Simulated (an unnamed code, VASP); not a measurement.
# BAs: VASP beside the unnamed code

One calculation is typed for both programs; each brings its own data sets. How far apart do they land? The cell is taken from a series of runs on this material, whose earlier steps may have relaxed, scaled, displaced or heated it; both programs get it as it stands.

Main program and level: unnamed code; plane waves, with VASP 6.6.1 beside it; PBE.

### Step 1. Set-up

The structure is orthorhombic, space group Imm2 (No. 44). Conventional cell: a = 3.265 Å, b = 3.403 Å, c = 4.854 Å, α = 90.00°, β = 90.00°, γ = 90.00°. Nearest to B lie 4 As at 2.05 to 2.08 Å. Nearest to As lie 4 B at 2.05 to 2.08 Å. Farther neighbours are not listed.

### Step 2. The unnamed code: zone-centre phonons, PBE, pair 1

The unnamed code runs on its PAW soft_1 files.

Second derivatives magnify differences that forces hide, and they need a tight electronic threshold.

File input.yaml:

```yaml
crystal:
  lattice:
    - [-0.0489722382, 2.3574496892, 2.4268619208]
    - [2.3574496892, -0.0489722382, 2.4268619208]
    - [2.308477451, 2.308477451, 0.0]
  atoms:
    - { symbol: B, position: [0.0019096557, 0.0019096557, -0.0019096557] }
    - { symbol: As, position: [0.7480903443, 0.7480903443, 0.7519096557] }
kpoints:
  mp_grid: { grid: [12, 12, 12] }
hamiltonian:
  xc: pbe
  pseudopotentials: { kind: paw, paw: { folder: soft_1 } }
scf:
  occupations: { method: fixed }
output:
  eigenvalues: true
phonons:
  method: dfpt
```

Launch:

```sh
$ dft run input.yaml --threads 4 --pin off --max-ram 10240MiB --backend cpu --events-out ev --progress --plain --runs-dir out
```

Numbers of over 12 decimals in the logs are rounded to 6 here.

Output:

```text
zone centre: on kpoints.mp_grid the ground state, and the responses unless they are solved on pairs of k-points, stand on 476 of the mesh's 1728 k-points, reduced under 2 symmetry operations, with k and −k counted as one. Each operation leaves every solved displacement unchanged or reverses it
Engine: dft, aarch64-unknown-linux-gnu
Pseudopotentials: kind: paw
Pseudopotential: B, paw, valence charge 3, recommended cutoff 420 eV (normal), soft_1/B.paw
Pseudopotential: As, paw, valence charge 15, recommended cutoff 420 eV (normal), soft_1/As.paw
Functional definition: PBE
  parameter kappa = 0.804
  parameter beta = 0.066725
  exchange = pbe_x(kappa = kappa, mu = beta*pi^2/3)
  correlation = pbe_c(beta = beta)
Crystal: 2 atoms, lattice volume = 26.963 Å³
Basis set: ecut = 420 eV, 533 PW (Γ), exchange–correlation on 48×48×48 points (8 copies of the dense FFT grid, shifted against one another)
Bands: 13, of which v1, the nominal top of the filled ones, is band 9 counted from 1 (8 counted from 0)
Symmetry: 4 space group operations
k-points: 476 of 1728 (irreducible under 2 space group operations, time reversal used)
Non-local potential: B, projectors of the file, l = 0: 2, l = 1: 2, l = 2: 1
Non-local potential: As, projectors of the file, l = 0: 2, l = 1: 2, l = 2: 3, l = 3: 1
PAW form: soft (Blöchl's): semilocal exchange-correlation on the pseudo side does not see the compensation charge
PAW one-centre angular grid: B, 110 points (default); XC on 64 Gauss nodes
PAW one-centre angular grid: As, 590 points (default); XC on 64 Gauss nodes
Initial density: superposition of atomic densities (chi_scale 0.1, normalization cell, long waves kept (reshape's long-wave potential 0.00 eV rms))
Initial wavefunctions: pseudopotential atomic-orbital guess
Functional: x = pbe(κ = 0.804, μ = 0.219515), c = pbe(β = 0.066725)
SCF iter   1: F=—  HF=-5012.724033 eV  |F-HF|=—  |Δ(HF+E_count)|=         —  Δρ=7.94e-2  dr2=2.20e0  ethr=3.10e-3  ⟨swp⟩=4.4  Hψ=31570  notcnv=0  defer=673
preconditioner: auto → none  [insulator: Δε(μ)=1.396 eV  Ē_g=12.521 eV  n_scr=8 (ndim 8)  ℏωp=20.2 eV  f_vac=0.000  ε∞_Penn≈3.6]
SCF iter   2: F=—  HF=-5012.098594 eV  |F-HF|=—  |Δ(HF+E_count)|=   6.25e-1  Δρ=2.59e-2  dr2=1.56e-1  ethr=3.10e-3  ⟨swp⟩=2.5  Hψ=13534  notcnv=0  defer=778
SCF iter   3: F=—  HF=-5012.067939 eV  |F-HF|=—  |Δ(HF+E_count)|=   3.07e-2  Δρ=1.13e-2  dr2=2.29e-2  ethr=8.69e-4  ⟨swp⟩=2.6  Hψ=10220  notcnv=0  defer=922
SCF iter   4: F=—  HF=-5012.067878 eV  |F-HF|=—  |Δ(HF+E_count)|=   6.10e-5  Δρ=4.67e-3  dr2=4.62e-3  ethr=1.27e-4  ⟨swp⟩=2.9  Hψ=9977  notcnv=0  defer=942
SCF iter   5: F=—  HF=-5012.067075 eV  |F-HF|=—  |Δ(HF+E_count)|=   8.03e-4  Δρ=1.05e-3  dr2=2.24e-4  ethr=2.57e-5  ⟨swp⟩=3.0  Hψ=11423  notcnv=0  defer=952
SCF iter   6: F=—  HF=-5012.067088 eV  |F-HF|=—  |Δ(HF+E_count)|=   1.34e-5  Δρ=1.32e-4  dr2=3.27e-6  ethr=1.24e-6  ⟨swp⟩=3.0  Hψ=11413  notcnv=0  defer=951
SCF iter   7: F=—  HF=-5012.067090 eV  |F-HF|=—  |Δ(HF+E_count)|=   2.29e-6  Δρ=9.05e-6  dr2=1.77e-8  ethr=1.82e-8  ⟨swp⟩=2.0  Hψ=8092  notcnv=0  defer=1
SCF iter   8: F=—  HF=-5012.067091 eV  |F-HF|=—  |Δ(HF+E_count)|=   1.19e-7  Δρ=1.47e-6  dr2=4.56e-10  ethr=9.83e-11  ⟨swp⟩=2.3  Hψ=9330  notcnv=0  defer=1
SCF iter   9: F=-5012.067091 eV  HF=-5012.067091 eV  |F-HF|=2.09e-11  |Δ(HF+E_count)|=  3.62e-10  Δρ=3.15e-7  dr2=1.30e-11  ethr=1.00e-12  ⟨swp⟩=6.9  Hψ=34668  notcnv=0
SCF 1 converged in 9 iterations: F = -5012.067091 eV  dr2 = 1.30e-11
  greatest PAW one-centre occupation: 0.999 electrons in one spin orbital (limit 2), on the As atom at site 1 (counted from 0), in its partial waves of l = 2
DFPT response loops at Γ: preconditioner auto → none (the input reference at scf.mixing.eps_inf says where Resta's filter doesn't serve); β = 0.50; Broyden in place of MSR1
SCF converged after 9 iterations
Free energy (F): -5012.067091 eV
Harris-Foulkes:  -5012.067091 eV  (|F-HF|=2.09e-11)
Internal energy: -5012.067091 eV  (E = F + TS)
E sigma→0 (E₀):  -5012.067091 eV
Fermi energy:    11.171275 eV
--- Per-component energies (eV) ---
  E_band       = -215.500945
  E_kinetic    = 147.391660
  E_local      = -1945.414269  (includes V_loc(G=0)·N_el)
  E_nonlocal   = -384.195853
  E_hartree    = 1097.900882
  E_xc         = -103.544908
  E_vxc        = -112.893254  (∫ρ·V_xc dr)
  E_paw        = -2092.430033  (= ΣΔE_a)
  E_vpaw       = -116.191014  (= ΣTr[D̂ρ^β])
  E_aug_tail   = -0.000003  (compensation charges beyond the density's cutoff)
  E_ewald      = -1731.774567
  E_smearing   = -0.000000  (= −TS)
  E_closure    = 0.000000  (closes the sum)
  Σ components = -5012.067091   (vs F -5012.067091, Δ=0.00e0)
--- Band table (eV; the first three rows and the last of 476) ---
  k-point 0: bands = [... 5 lower, -4.6329, 10.6503, 10.7770, 11.1713, 13.7879, 14.1091, 14.4375, 15.8528]
  k-point 1: bands = [... 5 lower, -4.5134, 9.9540, 10.5517, 10.6318, 14.1078, 14.1999, 14.6110, 16.5315]
  k-point 2: bands = [... 5 lower, -4.1582, 8.0888, 10.0634, 10.0913, 14.0296, 14.7819, 15.1364, 17.7902]
  k-point 475: bands = [... 5 lower, -0.5698, 2.1372, 6.6136, 7.2842, 12.0900, 13.0106, 22.2458, 22.4374]
--- Phonons (Γ-DFPT): 4 representative perturbations + reference, on 476 of 1728 k-points (Σ response iterations 13) ---
  k mesh reduced under 2 symmetry operations, with k and −k counted as one. Each operation leaves every solved displacement unchanged or reverses it
  ASR residual: 2.008e-4 → 0.000e0 eV/Å²; symmetrization residual: 5.105e-7 eV/Å²
  ASR residual per site (eV/Å²): 4.54e-5 2.01e-4
  Γ frequencies (cm⁻¹): 0.00 0.00 0.00 679.68 697.21 713.95
  non-analytic LO–TO correction: not included (Born effective charges unavailable; polar crystals: no LO–TO splitting at Γ)
```

Elapsed: 15 s, on 4 threads of Arm Neoverse V2, shared host; peak memory 0.75 GiB.

### Step 3. VASP: zone-centre phonons, PBE, pair 1

The same cell, functional and mesh now go to VASP, with its own data sets.

Lines of VASP's logs that name or quote its potential files are left out.

File INCAR:

```
SYSTEM = BAs
PREC = Accurate
ENCUT = 500
EDIFF = 1E-08
NELM = 120
ISMEAR = 0
SIGMA = 0.01
LREAL = .FALSE.
ALGO = Normal
GGA = PE
NBANDS = 10
LORBIT = 11
LWAVE = .FALSE.
LCHARG = .FALSE.
ISIF = 2
IBRION = 8
LASPH = .TRUE.
GGA_COMPAT = .FALSE.
EFERMI = MIDGAP
KPAR = 2
```

File POSCAR:

```
BAs
1.0
   -0.0489722382      2.3574496892      2.4268619208
    2.3574496892     -0.0489722382      2.4268619208
    2.3084774510      2.3084774510      0.0000000000
B As
1 1
Direct
    0.0019096557      0.0019096557      0.9980903443
    0.7480903443      0.7480903443      0.7519096557
```

File KPOINTS:

```
Automatic mesh
0
Gamma
12 12 12
0 0 0
```

The projector-augmented-wave data sets are B and As (PBE family, release 64).

Launch:

```sh
$ mpirun -np 2 vasp_std
```

Output:

```text
[banner, memory and clock lines left out]
running    2 mpi-ranks, on    1 nodes
 distrk:  each k-point on    1 cores,    2 groups
 distr:  one band on    1 cores,    1 groups

 POSCAR found type information on POSCAR B As
 POSCAR found :  2 types and       2 ions
 LDA part: xc-table for (Slater+PW92), standard interpolation
 POSCAR, INCAR and KPOINTS ok, starting setup
 FFT: planning ... GRIDC
 FFT: planning ... GRID_SOFT
 FFT: planning ... GRID
 WAVECAR not read
 entering main loop
       N       E                     dE             d eps       ncg     rms          rms(c)
DAV:   1     0.114556430631E+02    0.11456E+02   -0.37228E+03  5608   0.682E+02
DAV:   2    -0.114197659785E+02   -0.22875E+02   -0.21898E+02  7760   0.106E+02
DAV:   3    -0.120239315286E+02   -0.60417E+00   -0.60325E+00  6594   0.168E+01
DAV:   4    -0.120255225620E+02   -0.15910E-02   -0.15909E-02  6820   0.973E-01
DAV:   5    -0.120255249793E+02   -0.24173E-05   -0.24173E-05  6560   0.374E-02    0.501E+00
DAV:   6    -0.114340565761E+02    0.59147E+00   -0.16821E+00  6022   0.572E+00    0.244E+00
DAV:   7    -0.113717095479E+02    0.62347E-01   -0.20395E-01  6876   0.238E+00    0.991E-01
DAV:   8    -0.113647123112E+02    0.69972E-02   -0.21391E-02  6188   0.884E-01    0.104E-01
DAV:   9    -0.113650313404E+02   -0.31903E-03   -0.77069E-04  6494   0.177E-01    0.588E-02
DAV:  10    -0.113651844556E+02   -0.15312E-03   -0.20959E-04  6234   0.942E-02    0.126E-02
DAV:  11    -0.113651898468E+02   -0.53912E-05   -0.59315E-06  7042   0.179E-02    0.105E-02
DAV:  12    -0.113651901662E+02   -0.31946E-06   -0.22696E-06  6148   0.976E-03    0.195E-03
DAV:  13    -0.113651902080E+02   -0.41714E-07   -0.76243E-08  7358   0.196E-03    0.867E-04
DAV:  14    -0.113651903028E+02   -0.94880E-07   -0.11900E-08  6062   0.839E-04    0.752E-05
DAV:  15    -0.113651903064E+02   -0.35278E-08   -0.27481E-10  3488   0.127E-04
   1 F= -.11365190E+02 E0= -.11365190E+02  d E =0.000000E+00
 Linear response reoptimize wavefunctions to high precision
DAV:   1    -0.113651903034E+02    0.30087E-08   -0.45513E-11  3948   0.547E-05
DAV:   2    -0.113651903034E+02    0.17621E-11   -0.13533E-12  3316   0.100E-05
 Linear response DOF=           4
 Linear response progress:
  Degree of freedom:   1/  4
       N       E                     dE             d eps       ncg     rms          rms(c)
RMM:   1    -0.435566706074E-01   -0.43557E-01    0.14196E-03 41868   0.109E+00
RMM:   2    -0.406508634265E-01    0.29058E-02   -0.10762E-03 27219   0.215E-01    0.969E-02
RMM:   3    -0.407238267420E-01   -0.72963E-04   -0.12253E-04 29044   0.642E-02    0.515E-02
RMM:   4    -0.410142228026E-01   -0.29040E-03   -0.11254E-04 28315   0.612E-02    0.808E-03
RMM:   5    -0.409879902318E-01    0.26233E-04   -0.11383E-06 30005   0.936E-03    0.733E-04
RMM:   6    -0.409857143876E-01    0.22758E-05   -0.13797E-08 29961   0.880E-04    0.331E-04
RMM:   7    -0.409848814489E-01    0.83294E-06   -0.19967E-09 30284   0.415E-04    0.581E-05
RMM:   8    -0.409850559925E-01   -0.17454E-06   -0.93037E-10 30568   0.993E-05    0.167E-05
RMM:   9    -0.409850109584E-01    0.45034E-07   -0.73927E-10 31252   0.335E-05    0.459E-06
RMM:  10    -0.409850151192E-01   -0.41608E-08   -0.74726E-10 30267   0.144E-05    0.642E-07
 first order change of Fermi-energy   0.74067E-04
 force on displaced ion       1 direction 1 : -17.113  -0.840  -0.000
 Linear response progress:
  Degree of freedom:   2/  4
       N       E                     dE             d eps       ncg     rms          rms(c)
RMM:   1    -0.432008878711E-01   -0.43201E-01    0.68354E-03 13181   0.109E+00
RMM:   2    -0.407053788614E-01    0.24955E-02   -0.10761E-03  8809   0.215E-01    0.995E-02
RMM:   3    -0.407759630757E-01   -0.70584E-04   -0.13172E-04  9208   0.666E-02    0.528E-02
RMM:   4    -0.410758698584E-01   -0.29991E-03   -0.12254E-04  9031   0.637E-02    0.800E-03
RMM:   5    -0.410512217936E-01    0.24648E-04   -0.10246E-06  9532   0.869E-03    0.139E-03
RMM:   6    -0.410455143998E-01    0.57074E-05   -0.38205E-08  9503   0.168E-03    0.304E-04
RMM:   7    -0.410452819340E-01    0.23247E-06   -0.12574E-09  9699   0.191E-04    0.152E-04
RMM:   8    -0.410451689104E-01    0.11302E-06   -0.11628E-09  9583   0.213E-04    0.163E-05
RMM:   9    -0.410451921925E-01   -0.23282E-07   -0.39482E-10 10018   0.332E-05    0.495E-06
RMM:  10    -0.410452018623E-01   -0.96698E-08   -0.24119E-10 10028   0.152E-05    0.218E-06
 first order change of Fermi-energy   0.35917E+01
 force on displaced ion       1 direction 3 :  -0.000  -0.000 -17.141
 Linear response progress:
  Degree of freedom:   3/  4
       N       E                     dE             d eps       ncg     rms          rms(c)
RMM:   1    -0.388033115278E-01   -0.38803E-01    0.29567E-02 42745   0.113E+00
RMM:   2    -0.365851758932E-01    0.22181E-02   -0.88478E-04 27821   0.211E-01    0.936E-02
RMM:   3    -0.364674352985E-01    0.11774E-03   -0.16838E-05 29844   0.289E-02    0.558E-02
RMM:   4    -0.364874266586E-01   -0.19991E-04   -0.24266E-05 28988   0.363E-02    0.357E-03
RMM:   5    -0.364856782685E-01    0.17484E-05   -0.28615E-07 30663   0.364E-03    0.840E-04
RMM:   6    -0.364828948776E-01    0.27834E-05   -0.22365E-08 30099   0.978E-04    0.221E-04
RMM:   7    -0.364809194854E-01    0.19754E-05   -0.58728E-09 30784   0.370E-04    0.389E-05
RMM:   8    -0.364808335022E-01    0.85983E-07   -0.10783E-09 31769   0.417E-05    0.247E-05
RMM:   9    -0.364808958643E-01   -0.62362E-07   -0.30426E-09 31122   0.359E-05    0.171E-06
RMM:  10    -0.364808991492E-01   -0.32849E-08   -0.11455E-10 29795   0.806E-06    0.728E-07
 first order change of Fermi-energy  -0.73209E-05
 force on displaced ion       2 direction 1 : -17.113  -0.842   0.001
 Linear response progress:
  Degree of freedom:   4/  4
       N       E                     dE             d eps       ncg     rms          rms(c)
RMM:   1    -0.386466013374E-01   -0.38647E-01    0.35851E-02 13259   0.114E+00
RMM:   2    -0.368489432055E-01    0.17977E-02   -0.90321E-04  8890   0.213E-01    0.977E-02
RMM:   3    -0.367448305265E-01    0.10411E-03   -0.19288E-05  9494   0.303E-02    0.578E-02
RMM:   4    -0.367861954297E-01   -0.41365E-04   -0.21756E-05  9263   0.349E-02    0.425E-03
RMM:   5    -0.367880732784E-01   -0.18778E-05   -0.33669E-07  9777   0.418E-03    0.166E-03
RMM:   6    -0.367821670809E-01    0.59062E-05   -0.45268E-08  9423   0.190E-03    0.184E-04
RMM:   7    -0.367817756370E-01    0.39144E-06    0.13137E-09  9953   0.161E-04    0.793E-05
RMM:   8    -0.367809225226E-01    0.85311E-06    0.10351E-09  9668   0.147E-04    0.182E-05
RMM:   9    -0.367809808663E-01   -0.58344E-07   -0.76340E-10 10204   0.280E-05    0.611E-06
RMM:  10    -0.367809948115E-01   -0.13945E-07   -0.66927E-10 10023   0.122E-05    0.842E-07
RMM:  11    -0.367809965453E-01   -0.17338E-08   -0.58414E-10  8585   0.598E-06    0.158E-07
 first order change of Fermi-energy  -0.35911E+01
 force on displaced ion       2 direction 3 :   0.000   0.000 -17.137
 Linear response finished
```

From OUTCAR (step 3):

```text
ion  position               nearest neighbor table
   1  0.002  0.002  0.998-   2 2.05   2 2.05   2 2.08   2 2.08
   2  0.748  0.748  0.752-   1 2.05   1 2.05   1 2.08   1 2.08

  LATTYP: Found a body centered orthorhombic cell.
 ALAT       =     3.2646801196
 B/A-ratio  =     1.0424281712
 C/A-ratio  =     1.4867379540

 Subroutine GETGRP returns: Found  4 space group operations
 (whereof  4 operations were pure point group operations)

The static configuration has the point symmetry C_2v.

 Found    280 irreducible k-points:

   k-points           NKPTS =    280   k-points in BZ     NKDIM =    280   number of bands    NBANDS=     10

   dimension x,y,z NGX =    28 NGY =   28 NGZ =   24
   dimension x,y,z NGXF=    56 NGYF=   56 NGZF=   48

   ENCUT  =  500.0 eV  36.75 Ry    6.06 a.u.   6.17  6.17  5.95*2*pi/ulx,y,z

   NELECT =       8.0000    total number of electrons

 k-points in reciprocal lattice and weights: Automatic mesh
   0.00000000  0.00000000  0.00000000       0.001
   0.08333333  0.00000000  0.00000000       0.002
   0.16666667  0.00000000  0.00000000       0.002
   0.25000000  0.00000000  0.00000000       0.002
   0.33333333  0.00000000  0.00000000       0.002
   0.41666667  0.00000000  0.00000000       0.002
   0.50000000  0.00000000  0.00000000       0.001
   0.08333333  0.08333333  0.00000000       0.001
   0.16666667  0.08333333  0.00000000       0.002
[...]
0.25000000  0.25000000  0.50000000       0.001
  -0.25000000  0.25000000  0.50000000       0.001

 average (electrostatic) potential at core
       1 -26.6551       2 -48.6586

  Total        1.2364960      1.2364960      0.1220466      1.1270371      0.0000000      0.0000000
  in kB       73.4735164     73.4735164      7.2521016     66.9693871      0.0000000      0.0000000
  external PRESSURE =      51.3997115 kB  Pullay stress =       0.0000000 kB

  energy-cutoff  :      500.00
  volume of cell :       26.96
      direct lattice vectors                 reciprocal lattice vectors
    -0.048972238  2.357449689  2.426861921    -0.207777362  0.207777362  0.206027379
     2.357449689 -0.048972238  2.426861921     0.207777362 -0.207777362  0.206027379
     2.308477451  2.308477451  0.000000000     0.216592976  0.216592976 -0.206027379

 POSITION                                       TOTAL-FORCE (eV/Angst)
 -----------------------------------------------------------------------------------
      2.30848      2.30848      0.00927         0.000000      0.000000      0.009502
      3.46272      3.46272      3.63102        -0.000000     -0.000000     -0.009502
 -----------------------------------------------------------------------------------
    total drift:                                0.000000      0.000000      0.000009

 Eigenvectors and eigenvalues of the dynamical matrix
 ----------------------------------------------------

   1 f  =   21.550818 THz   135.407781 2PiTHz  718.857900 cm-1    89.126980 meV
             X         Y         Z           dx          dy          dz
      2.308477  2.308477  0.009269    -0.661019   -0.661019    0.000000
      3.462716  3.462716  3.631024     0.251106    0.251106   -0.000000

   2 f  =   21.056856 THz   132.304129 2PiTHz  702.381115 cm-1    87.084120 meV
             X         Y         Z           dx          dy          dz
      2.308477  2.308477  0.009269     0.000000    0.000000    0.934838
      3.462716  3.462716  3.631024    -0.000000    0.000000   -0.355075

   3 f  =   20.517186 THz   128.913281 2PiTHz  684.379653 cm-1    84.852224 meV
             X         Y         Z           dx          dy          dz
      2.308477  2.308477  0.009269    -0.661027    0.661027   -0.000000
      3.462716  3.462716  3.631024     0.251085   -0.251085   -0.000000

   4 f/i=    0.000234 THz     0.001468 2PiTHz    0.007795 cm-1     0.000966 meV
             X         Y         Z           dx          dy          dz
      2.308477  2.308477  0.009269     0.251106    0.251105    0.000000
      3.462716  3.462716  3.631024     0.661019    0.661018    0.000000

   5 f/i=    0.000406 THz     0.002548 2PiTHz    0.013526 cm-1     0.001677 meV
             X         Y         Z           dx          dy          dz
      2.308477  2.308477  0.009269     0.251085   -0.251086   -0.000000
      3.462716  3.462716  3.631024     0.661026   -0.661027   -0.000000

   6 f/i=    0.000704 THz     0.004423 2PiTHz    0.023481 cm-1     0.002911 meV
             X         Y         Z           dx          dy          dz
      2.308477  2.308477  0.009269    -0.000000    0.000000   -0.355075
      3.462716  3.462716  3.631024    -0.000000    0.000000   -0.934838

 ELASTIC MODULI CONTR FROM IONIC RELAXATION (kBar)
 Direction    XX          YY          ZZ          XY          YZ          ZX
 --------------------------------------------------------------------------------
 XX          -3.4550     -3.4550     -6.0928    -26.5864     -0.0000     -0.0000
 YY          -3.4550     -3.4550     -6.0928    -26.5864     -0.0000     -0.0000
 ZZ          -6.0928     -6.0928    -10.7446    -46.8849     -0.0000     -0.0000
 XY         -26.5864    -26.5864    -46.8849   -204.5857     -0.0000     -0.0000
 YZ          -0.0000     -0.0000     -0.0000     -0.0000   -222.5551    -72.6720
 ZX          -0.0000     -0.0000     -0.0000     -0.0000    -72.6720   -221.2304
 --------------------------------------------------------------------------------
```

### Step 4. Differences

Known differences besides the potentials themselves: fixed occupations in the unnamed code, narrow Gaussian smearing in VASP; the data sets hold 18 valence electrons in the unnamed code (on its PAW soft_1 files) and 8 in VASP; the cutoff is 420 eV in the unnamed code and 500 eV in VASP. Total energies have different zeros and are not compared.

Both answers:

| quantity | unnamed code | VASP | difference |
| --- | --- | --- | --- |
| optical mode 1 (cm⁻¹) | 679.7 | 684.4 | -0.69 % |
| optical mode 2 (cm⁻¹) | 697.2 | 702.4 | -0.74 % |
| optical mode 3 (cm⁻¹) | 714.0 | 718.9 | -0.68 % |

Modes are paired by rising frequency, not by their patterns, so a pair may set unlike modes beside each other; they are those without the splitting of longitudinal modes.

[end of part 1 of 2]

[Lines on the potential files, build, host, timing and source positions are cut from VASP's logs without a mark.]

[Logs are printed without paths, hosts, clocks, repeated set-up lines and the standing remarks that a program may print on its own settings, such as how far it seeks lower states.]

[Hosts, paths, dates, database ids (printed as entryN), source tags and the programs' standing remarks are cut or masked in the printed files.]

[VASP runs that did not converge can be left out without a line of their own.]
